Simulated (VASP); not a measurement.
# Cr2CdSe4: magnetic orders, part 3 of 3

Is Cr2CdSe4 a ferromagnet or an antiferromagnet at this level? The start is a cell from a database of measured crystal structures.

VASP 6.6.1, plane waves and PAW; the level of theory is named at each step.

Still holding for the runs below: The magnetic state follows from one typed start and may not be the lowest.

So far, largest spin moment in the PAW sphere (μB): step 2 (magnetic order, start order ferro, PBE, DFT+U, from parallel moments) 3.24; step 3 (magnetic order, start order antiferro) 3.17.

### Step 4. Magnetic order, start order ferri

Level of this step: PBE, DFT+U (Cr d 3.5 eV), spin-polarised, from moments of both signs; plane waves and PAW (Cr_pv, Cd, Se) (VASP).

Input file INCAR:

```
SYSTEM = Cr2CdSe4
PREC = Normal
ENCUT = 350
EDIFF = 1E-06
NELM = 150
ISMEAR = -1
SIGMA = 0.1
LREAL = .FALSE.
ALGO = Normal
GGA = PE
NBANDS = 77
ISPIN = 2
MAGMOM = 3 3 3 -3 0 0 0 0 0 0 0 0 0 0
LDAU = .TRUE.
LDAUTYPE = 2
LDAUL = 2 -1 -1
LDAUU = 3.5 0 0
LDAUJ = 0 0 0
LDAUPRINT = 1
LASPH = .TRUE.
LMAXMIX = 4
LORBIT = 11
LWAVE = .FALSE.
LCHARG = .FALSE.
KPAR = 4
AMIX = 0.2
BMIX = 1E-04
AMIX_MAG = 0.8
BMIX_MAG = 1E-04
```

Input file POSCAR:

```
Cr2CdSe4
1.0
    0.0000000000      5.3700000000      5.3700000000
    5.3700000000      0.0000000000      5.3700000000
    5.3700000000      5.3700000000      0.0000000000
Cr Cd Se
4 2 8
Direct
    0.6250000000      0.6250000000      0.6250000000
    0.1250000000      0.6250000000      0.6250000000
    0.6250000000      0.6250000000      0.1250000000
    0.6250000000      0.1250000000      0.6250000000
    0.0000000000      0.0000000000      0.0000000000
    0.2500000000      0.2500000000      0.2500000000
    0.3894000000      0.3894000000      0.3894000000
    0.4182000000      0.8606000000      0.8606000000
    0.3894000000      0.3894000000      0.8318000000
    0.8606000000      0.4182000000      0.8606000000
    0.8318000000      0.3894000000      0.3894000000
    0.8606000000      0.8606000000      0.8606000000
    0.3894000000      0.8318000000      0.3894000000
    0.8606000000      0.8606000000      0.4182000000
```

Input file KPOINTS:

```
Automatic mesh
0
Gamma
6 6 6
0 0 0
```

The projector-augmented-wave data sets are Cr_pv, Cd and Se (PBE family, release 64).

Launch:

```sh
$ mpirun -np 4 vasp_std
```

The program printed:

```text
[... set-up lines as in an earlier step ...]
 entering main loop
       N       E                     dE             d eps       ncg     rms          rms(c)
DAV:   1     0.953996838590E+03    0.95400E+03   -0.49569E+04 11480   0.111E+03
DAV:   2     0.240759956718E+02   -0.92992E+03   -0.88606E+03 10640   0.340E+02
DAV:   3    -0.654694025088E+02   -0.89545E+02   -0.86984E+02 12142   0.103E+02
DAV:   4    -0.682691011753E+02   -0.27997E+01   -0.27863E+01 11704   0.167E+01
[...]
DAV:  16    -0.668705427892E+02   -0.16411E-04   -0.19085E-05 13795   0.187E-02    0.177E-02
DAV:  17    -0.668705453864E+02   -0.25972E-05   -0.62476E-06 11344   0.107E-02    0.951E-03
DAV:  18    -0.668705454464E+02   -0.59934E-07   -0.12024E-06  7864   0.553E-03
   1 F= -.66870545E+02 E0= -.66867312E+02  d E =-.646729E-02  mag=     6.0014
```

Wall time 2.7 min (4 MPI ranks of AMD EPYC 9R45, shared host); peak memory 2.6 GiB.

OUTCAR, selected parts (step 4):

```text
  Total        9.1878731      9.1878731      9.1878731      0.2112401      0.2112401     -0.2112401
  in kB       47.5305367     47.5305367     47.5305367      1.0927834      1.0927834     -1.0927834
  external PRESSURE =      47.5305367 kB  Pullay stress =       0.0000000 kB

 POSITION                                       TOTAL-FORCE (eV/Angst)
 -----------------------------------------------------------------------------------
      6.71250      6.71250      6.71250        -0.000000      0.000000     -0.000000
      6.71250      4.02750      4.02750        -0.000000      0.000000     -0.000000
      4.02750      4.02750      6.71250        -0.000000      0.000000     -0.000000
      4.02750      6.71250      4.02750        -0.000000      0.000000     -0.000000
      0.00000      0.00000      0.00000        -0.011509      0.011509     -0.011509
      2.68500      2.68500      2.68500         0.011509     -0.011509      0.011509
      4.18216      4.18216      4.18216        -0.132169     -0.136573     -0.132169
      9.24284      6.86716      6.86716         0.132169     -0.132169     -0.136573
      6.55784      6.55784      4.18216         0.136573      0.132169     -0.132169
      6.86716      9.24284      6.86716        -0.090739      0.090739     -0.090739
      4.18216      6.55784      6.55784        -0.132169      0.132169      0.136573
      9.24284      9.24284      9.24284         0.132169      0.136573      0.132169
      6.55784      4.18216      6.55784         0.090739     -0.090739      0.090739
      6.86716      6.86716      9.24284        -0.136573     -0.132169      0.132169
 -----------------------------------------------------------------------------------
    total drift:                               -0.000000      0.000000      0.000000

  FREE ENERGIE OF THE ION-ELECTRON SYSTEM (eV)
  ---------------------------------------------------
  free  energy   TOTEN  =       -66.8705454464 eV

  energy  without entropy=      -66.8640781606  energy(sigma->0) =      -66.86731180

 magnetization (x)
# of ion       s       p       d       tot
------------------------------------------
    1        0.038   0.037   3.131   3.206
    2        0.038   0.037   3.131   3.206
    3        0.038   0.037   3.131   3.206
    4       -0.022  -0.026  -3.084  -3.133
    5        0.002   0.002  -0.005  -0.001
    6        0.002   0.002  -0.005  -0.001
    7       -0.003  -0.054   0.003  -0.054
    8       -0.003  -0.054   0.003  -0.054
    9       -0.003  -0.054   0.003  -0.054
   10       -0.009  -0.145   0.008  -0.146
   11       -0.003  -0.054   0.003  -0.054
   12       -0.003  -0.054   0.003  -0.054
   13       -0.009  -0.145   0.008  -0.146
   14       -0.003  -0.054   0.003  -0.054
--------------------------------------------------
tot          0.061  -0.523   6.333   5.870

[... 1 part as in an earlier step ...]

[... 2 further parts left out ...]
[key lines of the parts left out:]
E-fermi :   4.0800
```

The largest moment at the end is 3.21 μB, and the moments of the cell sum to 6.00 μB.

### Step 5. Summary

This step: collinear magnetic orders, PBE, DFT+U (Cr d 3.5 eV); plane waves and PAW (VASP 6.6.1).

This step runs nothing: it gathers the runs above.

Numbers from this step:

```
mean moment in the lowest run : 3.241 μB
```

Orders, by row:

```
    order  signs  energy above the lowest (meV/magnetic atom)  total moment (μB)  mean moment on carriers (μB)  gap on the mesh (eV)  signs at the end, of the atoms given a moment
    ferro   ++++                                            0                 12                         3.241                0.5823                                           ++++
antiferro   ++--                                        60.13                  0                          3.17                0.6616                                           ++--
    ferri   +++-                                        45.13              6.001                         3.188                0.6226                                           +++-
```

### Step 6. What came out

| Item | Value |
| --- | --- |
| lowest order | fm |
| mean moment in the lowest run | 3.24 μB |

What this shows: The lowest run started as ferro and holds 3.24 μB on average over the atoms that were given a moment; the next state, from ferri, lies 45.1 meV a magnetic atom higher. It ends with the signs ++++ and a net moment of 12.00 μB a cell: all moments parallel. The cell was not relaxed for each state; their pressures run from 4.7 to 4.8 GPa, which can move the order. Only these collinear orders were tried, and their comparison leaves spin-orbit coupling out.

[Lines on the potential files, build, host, timing and source positions are cut from VASP's logs without a mark.]

[Logs are printed without paths, hosts, clocks, repeated set-up lines and the standing remarks that a program may print on its own settings, such as how far it seeks lower states.]

[Hosts, paths, dates, database ids (printed as entryN), source tags and the programs' standing remarks are cut or masked in the printed files.]

[Runs that stopped without an error message from VASP are left out.]

[In band tables of VASP the shares of atoms and orbitals are scaled to a sum of 1 inside the atoms' spheres.]
